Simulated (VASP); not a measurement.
# MoPbO4 (Wulfenite): cell size against the level of theory, part 2 of 4

Aim: relax MoPbO4 (Wulfenite) at several levels and hold each cell against experiment. The start is a cell from a database of measured crystal structures.

VASP 6.6.1, plane waves and PAW; the level of theory is named at each step.

So far: The starting structure; Relaxation with LDA.

## Step 2: Relaxation with LDA (continued)

Level of this step: LDA; plane waves and PAW (Mo_sv, Pb_d, O) (VASP).

Relaxation path (22 of 27):

| step | energy less that of the first step (eV) | largest force (eV/Å) | pressure (GPa) | volume (Å³) |
| --- | --- | --- | --- | --- |
| 1 | 0.0000 | 0.1740 | -3.13 | 178.56 |
| 2 | -0.0531 | 0.7795 | 2.47 | 171.15 |
| 3 | -0.0605 | 0.6224 | 0.94 | 173.02 |
| 5 | -0.1068 | 0.0926 | 0.23 | 169.98 |
| 6 | -0.1068 | 0.0928 | 0.25 | 170.04 |
| 7 | -0.1085 | 0.0876 | -0.11 | 170.39 |
| 8 | -0.1097 | 0.1046 | -0.64 | 170.95 |
| 10 | -0.1129 | 0.0679 | -0.48 | 171.01 |
| 11 | -0.1158 | 0.1030 | -0.24 | 171.11 |
| 12 | -0.1142 | 0.2793 | 0.22 | 171.30 |
| 13 | -0.1163 | 0.1618 | -0.08 | 171.17 |
| 15 | -0.1220 | 0.0918 | -0.48 | 171.21 |
| 16 | -0.1244 | 0.0239 | -1.11 | 171.25 |
| 17 | -0.1267 | 0.0278 | -0.83 | 170.82 |
| 18 | -0.1284 | 0.1096 | -0.08 | 169.70 |
| 20 | -0.1294 | 0.0648 | -0.28 | 169.80 |
| 21 | -0.1309 | 0.0281 | -0.31 | 169.33 |
| 22 | -0.1310 | 0.0426 | -0.34 | 169.22 |
| 23 | -0.1313 | 0.0183 | 0.12 | 168.76 |
| 25 | -0.1314 | 0.0127 | 0.02 | 168.88 |
| 26 | -0.1314 | 0.0120 | 0.01 | 168.88 |
| 27 | -0.1315 | 0.0097 | 0.00 | 168.88 |

| conventional cell, symmetrised | before | after | change |
| --- | --- | --- | --- |
| a (Å) | 5.431 | 5.381 | -0.9 % |
| b (Å) | 5.431 | 5.381 | -0.9 % |
| c (Å) | 12.107 | 11.666 | -3.6 % |
| volume (Å³/atom) | 14.88 | 14.07 | -5.4 % |

The atoms that moved most (Å, as changes of fractional coordinates times the final cell):

| atom | dx | dy | dz | length |
| --- | --- | --- | --- | --- |
| O9 | 0.021 | 0.065 | 0.036 | 0.077 |
| O5 | -0.021 | -0.065 | -0.036 | 0.077 |
| O12 | 0.065 | -0.021 | 0.036 | 0.077 |
| O8 | -0.065 | 0.021 | -0.036 | 0.077 |
| O6 | 0.065 | -0.021 | -0.036 | 0.077 |
| O10 | -0.065 | 0.021 | 0.036 | 0.077 |
| O11 | -0.021 | -0.065 | 0.036 | 0.077 |
| O7 | 0.021 | 0.065 | -0.036 | 0.077 |

Final coordinates:

```
Mo Pb O
1.0
    -5.38087    0.00000    0.00000
     0.00000    5.38087    0.00000
     2.69044   -2.69044   -5.83280
Mo Pb O
2 2 8
Direct
  0.25000 0.75000 0.50000
  0.50000 0.50000 0.00000
  0.75000 0.25000 0.50000
  0.00000 0.00000 0.00000
  0.10292 0.68543 0.66833
  0.43543 0.81541 0.16833
  0.56541 0.98290 0.66833
  0.73290 0.35292 0.16833
  0.64708 0.56457 0.83167
  0.31457 0.43459 0.33167
  0.18459 0.26710 0.83167
  0.01710 0.89708 0.33167
```

A gap read on the k-mesh alone can miss the band edges.

This step gave:

```
electrons                       : 104
bands                           : 64
irreducible k-points            : 14
symmetry operations             : 8
free energy (TOTEN)             : -100.5409 eV
Fermi energy                    : 5.234 eV
pressure                        : 0.003473 GPa
metallic                        : no
valence top at k                : 0.5, 0.25, 0
conduction bottom at k          : 0.5, 0, 0
least direct gap at k           : 0.5, 0, 0.25
SCF cycles over all ionic steps : 194
gap on the k-mesh               : 2.367 eV
least direct gap on the k-mesh  : 2.486 eV
```

It ends with a largest force of 0.010 eV/Å and a pressure of 0.00 GPa. The volume lies -5.4 % from that of the database's start, which holds the thermal and zero-point expansion of its experiment. LDA is known to overbind. The conventional cell has a = 5.381 and c = 11.666 Å.

## Step 3: Relaxation with PBEsol

This step: PBEsol; plane waves and PAW (Mo_sv, Pb_d, O) (VASP 6.6.1).

PBEsol restores the gradient expansion of exchange and is tuned for the cells of solids.

File INCAR:

```
SYSTEM = MoPbO4
PREC = Accurate
ENCUT = 560
EDIFF = 1E-06
NELM = 100
ISMEAR = -1
SIGMA = 0.05
LREAL = .FALSE.
ALGO = Normal
GGA = PS
NBANDS = 64
LASPH = .TRUE.
LORBIT = 11
LWAVE = .FALSE.
LCHARG = .FALSE.
KPAR = 8
IBRION = 2
NSW = 60
ISIF = 3
EDIFFG = -0.01
```

File POSCAR:

```
MoPbO4
1.0
   -5.4312000000      0.0000000000      0.0000000000
    0.0000000000      5.4312000000      0.0000000000
    2.7156000000     -2.7156000000     -6.0532500000
Mo Pb O
2 2 8
Direct
    0.2500000000      0.7500000000      0.5000000000
    0.5000000000      0.5000000000      0.0000000000
    0.7500000000      0.2500000000      0.5000000000
    0.0000000000      0.0000000000      0.0000000000
    0.0959000000      0.6945000000      0.6622000000
    0.4445000000      0.8163000000      0.1622000000
    0.5663000000      0.9677000000      0.6622000000
    0.7177000000      0.3459000000      0.1622000000
    0.6541000000      0.5555000000      0.8378000000
    0.3055000000      0.4337000000      0.3378000000
    0.1837000000      0.2823000000      0.8378000000
    0.0323000000      0.9041000000      0.3378000000
```

File KPOINTS:

```
Automatic mesh
0
Gamma
4 4 4
0 0 0
```

The projector-augmented-wave data sets are Mo_sv, Pb_d and O (PBE family, release 64).

Launch:

```
> mpirun -np 8 vasp_std
```

Log:

```text
[banner, memory and clock lines left out]
running    8 mpi-ranks, on    1 nodes
 distrk:  each k-point on    1 cores,    8 groups
 distr:  one band on    1 cores,    1 groups

 POSCAR found type information on POSCAR MoPbO
 POSCAR found :  3 types and      12 ions
 [... a notice as in an earlier step ...]

 [... a notice as in an earlier step ...]

 LDA part: xc-table for (Slater+PW92), standard interpolation
 POSCAR, INCAR and KPOINTS ok, starting setup
 FFT: planning ... GRIDC
 FFT: planning ... GRID_SOFT
 FFT: planning ... GRID
 WAVECAR not read
 entering main loop
       N       E                     dE             d eps       ncg     rms          rms(c)
DAV:   1     0.152142745713E+04    0.15214E+04   -0.55737E+04  1800   0.189E+03
DAV:   2     0.123330145642E+03   -0.13981E+04   -0.13326E+04  1984   0.551E+02
DAV:   3    -0.101492166271E+03   -0.22482E+03   -0.21742E+03  2256   0.228E+02
DAV:   4    -0.114342697211E+03   -0.12851E+02   -0.12763E+02  2376   0.590E+01
DAV:   5    -0.114813215986E+03   -0.47052E+00   -0.46966E+00  2496   0.103E+01    0.876E+01
DAV:   6    -0.982898644840E+02    0.16523E+02   -0.12604E+02  2344   0.525E+01    0.159E+01
DAV:   7    -0.962282435157E+02    0.20616E+01   -0.35767E+01  2160   0.315E+01    0.249E+01
DAV:   8    -0.952921232348E+02    0.93612E+00   -0.33377E+00  2088   0.105E+01    0.584E+00
DAV:   9    -0.952565939447E+02    0.35529E-01   -0.51638E-01  2584   0.336E+00    0.149E+00
DAV:  10    -0.952586829402E+02   -0.20890E-02   -0.68830E-02  2224   0.187E+00    0.953E-01
DAV:  11    -0.952558198518E+02    0.28631E-02   -0.97610E-03  2232   0.644E-01    0.874E-02
DAV:  12    -0.952559039041E+02   -0.84052E-04   -0.12324E-03  2664   0.254E-01    0.368E-02
DAV:  13    -0.952559053618E+02   -0.14577E-05   -0.79373E-05  2504   0.561E-02    0.314E-02
DAV:  14    -0.952559050898E+02    0.27199E-06   -0.49858E-05  2520   0.469E-02    0.802E-03
DAV:  15    -0.952559037951E+02    0.12948E-05   -0.65794E-06  2144   0.177E-02    0.222E-03
DAV:  16    -0.952559040460E+02   -0.25090E-06   -0.74686E-07  1248   0.468E-03
   1 F= -.95255904E+02 E0= -.95255904E+02  d E =-.952559E+02
 curvature:   0.00 expect dE= 0.000E+00 dE for cont linesearch  0.000E+00
 trial: gam= 0.00000 g(F)=  0.309E-01 g(S)=  0.176E-02 ort = 0.000E+00 (trialstep = 0.100E+01)
 search vector abs. value=  0.327E-01
 bond charge predicted
       N       E                     dE             d eps       ncg     rms          rms(c)
DAV:   1    -0.952387974041E+02    0.17106E-01   -0.85494E+00  1896   0.140E+01    0.406E+00
DAV:   2    -0.952499962647E+02   -0.11199E-01   -0.18574E-01  2456   0.253E+00    0.219E+00
DAV:   3    -0.952471165679E+02    0.28797E-02   -0.12787E-02  2392   0.112E+00    0.113E-01
DAV:   4    -0.952471366785E+02   -0.20111E-04   -0.22838E-03  2296   0.299E-01    0.143E-01
DAV:   5    -0.952471021179E+02    0.34561E-04   -0.16786E-04  2368   0.901E-02    0.290E-02
DAV:   6    -0.952470860335E+02    0.16084E-04   -0.57824E-05  2496   0.735E-02    0.750E-03
DAV:   7    -0.952470861754E+02   -0.14188E-06   -0.38652E-06  1656   0.110E-02
   2 F= -.95247086E+02 E0= -.95247086E+02  d E =0.881787E-02
[... from here on, the cycles between the ionic steps are left out ...]
   3 F= -.95262248E+02 E0= -.95262248E+02  d E =-.634351E-02
   4 F= -.95268494E+02 E0= -.95268494E+02  d E =-.624688E-02
   5 F= -.95269014E+02 E0= -.95269014E+02  d E =-.676607E-02
   6 F= -.95269028E+02 E0= -.95269028E+02  d E =-.678075E-02
   7 F= -.95268981E+02 E0= -.95268981E+02  d E =-.673327E-02
   8 F= -.95269026E+02 E0= -.95269026E+02  d E =-.677849E-02
   9 F= -.95269672E+02 E0= -.95269672E+02  d E =-.645724E-03
  10 F= -.95271142E+02 E0= -.95271142E+02  d E =-.211639E-02
  11 F= -.95272051E+02 E0= -.95272051E+02  d E =-.302466E-02
  12 F= -.95272192E+02 E0= -.95272192E+02  d E =-.141516E-03
  13 F= -.95272565E+02 E0= -.95272565E+02  d E =-.514217E-03
  14 F= -.95273080E+02 E0= -.95273080E+02  d E =-.102893E-02
  15 F= -.95273186E+02 E0= -.95273186E+02  d E =-.113577E-02
  16 F= -.95273293E+02 E0= -.95273293E+02  d E =-.124247E-02
  17 F= -.95273293E+02 E0= -.95273293E+02  d E =-.124214E-02
  18 F= -.95273330E+02 E0= -.95273330E+02  d E =-.369813E-04
  19 F= -.95273420E+02 E0= -.95273420E+02  d E =-.127128E-03
 curvature:  -0.82 expect dE=-0.170E-03 dE for cont linesearch -0.448E-04
 ZBRENT: increasing intervall
 opt :   0.8352  next Energy=   -95.273506 (dE=-0.213E-03)
 bond charge predicted
       N       E                     dE             d eps       ncg     rms          rms(c)
DAV:   1    -0.952735711723E+02   -0.15091E-03   -0.99667E-02  1792   0.151E+00    0.114E-01
DAV:   2    -0.952735823826E+02   -0.11210E-04   -0.25179E-03  2328   0.302E-01    0.891E-02
DAV:   3    -0.952735251939E+02    0.57189E-04   -0.13278E-04  2504   0.657E-02    0.400E-02
DAV:   4    -0.952735081857E+02    0.17008E-04   -0.37990E-05  2664   0.472E-02    0.326E-02
DAV:   5    -0.952735063879E+02    0.17978E-05   -0.10089E-05  2176   0.195E-02    0.851E-03
DAV:   6    -0.952735065295E+02   -0.14159E-06   -0.93753E-07  1272   0.619E-03
  20 F= -.95273507E+02 E0= -.95273507E+02  d E =-.213688E-03
 curvature:  -1.58 expect dE=-0.153E-03 dE for cont linesearch -0.214E-05
 trial: gam= 0.11931 g(F)=  0.746E-05 g(S)=  0.895E-04 ort = 0.482E-04 (trialstep = 0.234E+00)
 search vector abs. value=  0.133E-03
 reached required accuracy - stopping structural energy minimisation
```

It took 6.7 min on 8 MPI ranks of AMD EPYC 7R43, shared host; peak memory 3.5 GiB.

Parts of OUTCAR (step 3):

```text
 Found     14 irreducible k-points:

   NELECT =     104.0000    total number of electrons

 E-fermi :   4.8032

 k-point     1 :       0.0000    0.0000    0.0000
  band No.  band energies     occupation
    ...
     48       2.4199      2.00000
     49       2.7545      2.00000
     50       2.8582      2.00000
     51       2.8582      2.00000
     52       2.9397      2.00000
     53       6.5747      0.00000
     54       6.9823      0.00000
     55       7.3103      0.00000
     56       7.5587      0.00000
     57       8.6375      0.00000
    ...

 k-point     2 :       0.2500    0.0000    0.0000
  band No.  band energies     occupation
    ...
     48       2.5117      2.00000
     49       2.5879      2.00000
     50       2.7136      2.00000
     51       2.7723      2.00000
     52       3.1545      2.00000
     53       6.5874      0.00000
     54       6.9691      0.00000
     55       7.1119      0.00000
     56       7.2125      0.00000
     57       8.2208      0.00000
    ...

  Total       -0.1050656     -0.1050656     -0.0139957      0.0000001      0.0000000      0.0000000
  in kB       -0.9545827     -0.9545827     -0.1271587      0.0000006      0.0000000      0.0000000
  external PRESSURE =      -0.6787747 kB  Pullay stress =       0.0000000 kB

  energy-cutoff  :      560.00
  volume of cell :      176.34
      direct lattice vectors                 reciprocal lattice vectors
    -5.431507822  0.000000052 -0.000000000    -0.184110938  0.000000002 -0.083647541
     0.000000052  5.431507822  0.000000000     0.000000002  0.184110938 -0.083647541
     2.715753885 -2.715753937 -5.977462042     0.000000000  0.000000000 -0.167295082

 POSITION                                       TOTAL-FORCE (eV/Angst)
 -----------------------------------------------------------------------------------
      0.00000      2.71575     -2.98873        -0.000000      0.000000     -0.000000
     -2.71575      2.71575     -0.00000         0.000000      0.000000     -0.000000
     -2.71575      0.00000     -2.98873         0.000000      0.000000     -0.000000
     -0.00000      0.00000     -0.00000        -0.000000      0.000000     -0.000000
      1.27067      1.94818     -3.97096        -0.003705     -0.001755     -0.001586
     -1.94818      3.98643     -0.98223         0.001755     -0.003705     -0.001586
     -1.27067      3.48333     -3.97096         0.003705      0.001755     -0.001586
     -3.48333      1.44508     -0.98223        -0.001755      0.003705     -0.001586
     -1.27067      0.76757     -4.99523         0.003705      0.001755      0.001586
     -0.76757      1.44508     -2.00650        -0.001755      0.003705      0.001586
      1.27067     -0.76757     -4.99523        -0.003705     -0.001755      0.001586
      0.76757      3.98643     -2.00650         0.001755     -0.003705      0.001586
 -----------------------------------------------------------------------------------
    total drift:                               -0.000000     -0.000000      0.000000

  FREE ENERGIE OF THE ION-ELECTRON SYSTEM (eV)
  ---------------------------------------------------
  free  energy   TOTEN  =       -95.2735065295 eV

  energy  without entropy=      -95.2735065294  energy(sigma->0) =      -95.27350653

 total charge
# of ion       s       p       d       tot
------------------------------------------
    1        2.458   6.357   4.048  12.863
    2        2.458   6.357   4.048  12.863
    3        1.522   0.334   9.865  11.722
    4        1.522   0.334   9.865  11.722
    5        1.580   3.410   0.000   4.990
    6        1.580   3.410   0.000   4.990
    7        1.580   3.410   0.000   4.990
    8        1.580   3.410   0.000   4.990
    9        1.580   3.410   0.000   4.990
   10        1.580   3.410   0.000   4.990
   11        1.580   3.410   0.000   4.990
   12        1.580   3.410   0.000   4.990
--------------------------------------------------
tot         20.601  40.663  27.826  89.090

[... 9 parts as in an earlier step ...]

[... 5 further parts left out ...]
```

CONTCAR:

```
MoPbO4
   1.00000000000000
    -5.4315078224536810    0.0000000516328780   -0.0000000000000000
     0.0000000516328780    5.4315078224536810    0.0000000000000000
     2.7157538854104013   -2.7157539370432797   -5.9774620415250412
  Mo              Pb              O
     2     2     8
Direct
     0.2500000000000000    0.7500000000000000    0.5000000000000000
     0.5000000000000000    0.5000000000000000    0.0000000000000000
     0.7500000000000000    0.2500000000000000    0.5000000000000000
     0.0000000000000000    0.0000000000000000    0.0000000000000000
     0.0982162837232752    0.6908426025195811    0.6643220140105145
     0.4408426025195810    0.8161057302872391    0.1643220140105142
     0.5661057302872391    0.9734794114909333    0.6643220140105145
     0.7234794114909333    0.3482162837232752    0.1643220140105142
     0.6517837162767247    0.5591573974804189    0.8356779859894855
     0.3091573974804190    0.4338942697127608    0.3356779859894858
     0.1838942697127609    0.2765205885090667    0.8356779859894855
     0.0265205885090667    0.9017837162767247    0.3356779859894858
```

The PAW data sets were made with PBE, which is usual practice but a small mismatch for other functionals.

The steps of the relaxation:

| step | energy less that of the first step (eV) | largest force (eV/Å) | pressure (GPa) | volume (Å³) |
| --- | --- | --- | --- | --- |
| 1 | 0.0000 | 0.2832 | 0.23 | 178.56 |
| 2 | 0.0088 | 0.3796 | -2.40 | 179.12 |
| 3 | -0.0063 | 0.0318 | -0.83 | 178.78 |
| 4 | -0.0126 | 0.0347 | -0.20 | 177.19 |
| 5 | -0.0131 | 0.0399 | -0.02 | 176.69 |
| 6 | -0.0131 | 0.0405 | -0.01 | 176.59 |
| 7 | -0.0131 | 0.0432 | 0.08 | 176.40 |
| 8 | -0.0131 | 0.0411 | 0.03 | 176.54 |
| 9 | -0.0138 | 0.0370 | 0.07 | 176.51 |
| 10 | -0.0152 | 0.0479 | 0.22 | 176.40 |
| 11 | -0.0161 | 0.1114 | 0.47 | 176.19 |
| 12 | -0.0163 | 0.1071 | 0.43 | 176.20 |
| 13 | -0.0167 | 0.0927 | 0.35 | 176.24 |
| 14 | -0.0172 | 0.0639 | 0.19 | 176.32 |
| 15 | -0.0173 | 0.0085 | -0.15 | 176.49 |
| 16 | -0.0174 | 0.0310 | -0.01 | 176.42 |
| 17 | -0.0174 | 0.0326 | 0.00 | 176.41 |
| 18 | -0.0174 | 0.0291 | 0.00 | 176.41 |
| 19 | -0.0175 | 0.0190 | -0.03 | 176.39 |
| 20 | -0.0176 | 0.0044 | -0.07 | 176.34 |

| conventional cell, symmetrised | before | after | change |
| --- | --- | --- | --- |
| a (Å) | 5.431 | 5.432 | +0.0 % |
| b (Å) | 5.431 | 5.432 | +0.0 % |
| c (Å) | 12.107 | 11.955 | -1.3 % |
| volume (Å³/atom) | 14.88 | 14.70 | -1.2 % |

The atoms that moved most (Å, as changes of fractional coordinates times the final cell):

| atom | dx | dy | dz | length |
| --- | --- | --- | --- | --- |
| O10 | -0.026 | 0.007 | 0.013 | 0.029 |
| O6 | 0.026 | -0.007 | -0.013 | 0.029 |
| O9 | 0.007 | 0.026 | 0.013 | 0.029 |
| O5 | -0.007 | -0.026 | -0.013 | 0.029 |
| O7 | 0.007 | 0.026 | -0.013 | 0.029 |
| O11 | -0.007 | -0.026 | 0.013 | 0.029 |
| O8 | -0.026 | 0.007 | -0.013 | 0.029 |
| O12 | 0.026 | -0.007 | 0.013 | 0.029 |

The relaxed structure:

```xyz
12
Lattice="-5.4315 0.0000 0.0000 0.0000 5.4315 0.0000 2.7158 -2.7158 -5.9775" Properties=species:S:1:pos:R:3 pbc="T T T"
Mo    0.0000    2.7158   -2.9887
Mo   -2.7158    2.7158    0.0000
Pb   -2.7158    0.0000   -2.9887
Pb    0.0000    0.0000    0.0000
O     1.2707    1.9482   -3.9710
O    -1.9482    3.9864   -0.9822
O    -1.2707    3.4833   -3.9710
O    -3.4833    1.4451   -0.9822
O    -1.2707    0.7676   -4.9952
O    -0.7676    1.4451   -2.0065
O     1.2707   -0.7676   -4.9952
O     0.7676    3.9864   -2.0065
```

This step gave:

* free energy (TOTEN): -95.2735 eV
* Fermi energy: 4.803 eV
* pressure: -0.06788 GPa
* SCF cycles over all ionic steps: 131
* gap on the k-mesh: 2.607 eV
* least direct gap on the k-mesh: 2.703 eV

It ends at 14.70 Å³/atom, -1.2 % from the start, with -0.07 GPa left. The conventional cell has a = 5.432 and c = 11.955 Å.

[end of part 2 of 4]

[Lines on the potential files, build, host, timing and source positions are cut from VASP's logs without a mark.]

[Logs are printed without paths, hosts, clocks, repeated set-up lines and the standing remarks that a program may print on its own settings, such as how far it seeks lower states.]

[Hosts, paths, dates, database ids (printed as entryN), source tags and the programs' standing remarks are cut or masked in the printed files.]

[A measured line is paired with the nearest computed mode of its activity, which favours agreement.]

[In band tables of VASP the shares of atoms and orbitals are scaled to a sum of 1 inside the atoms' spheres.]
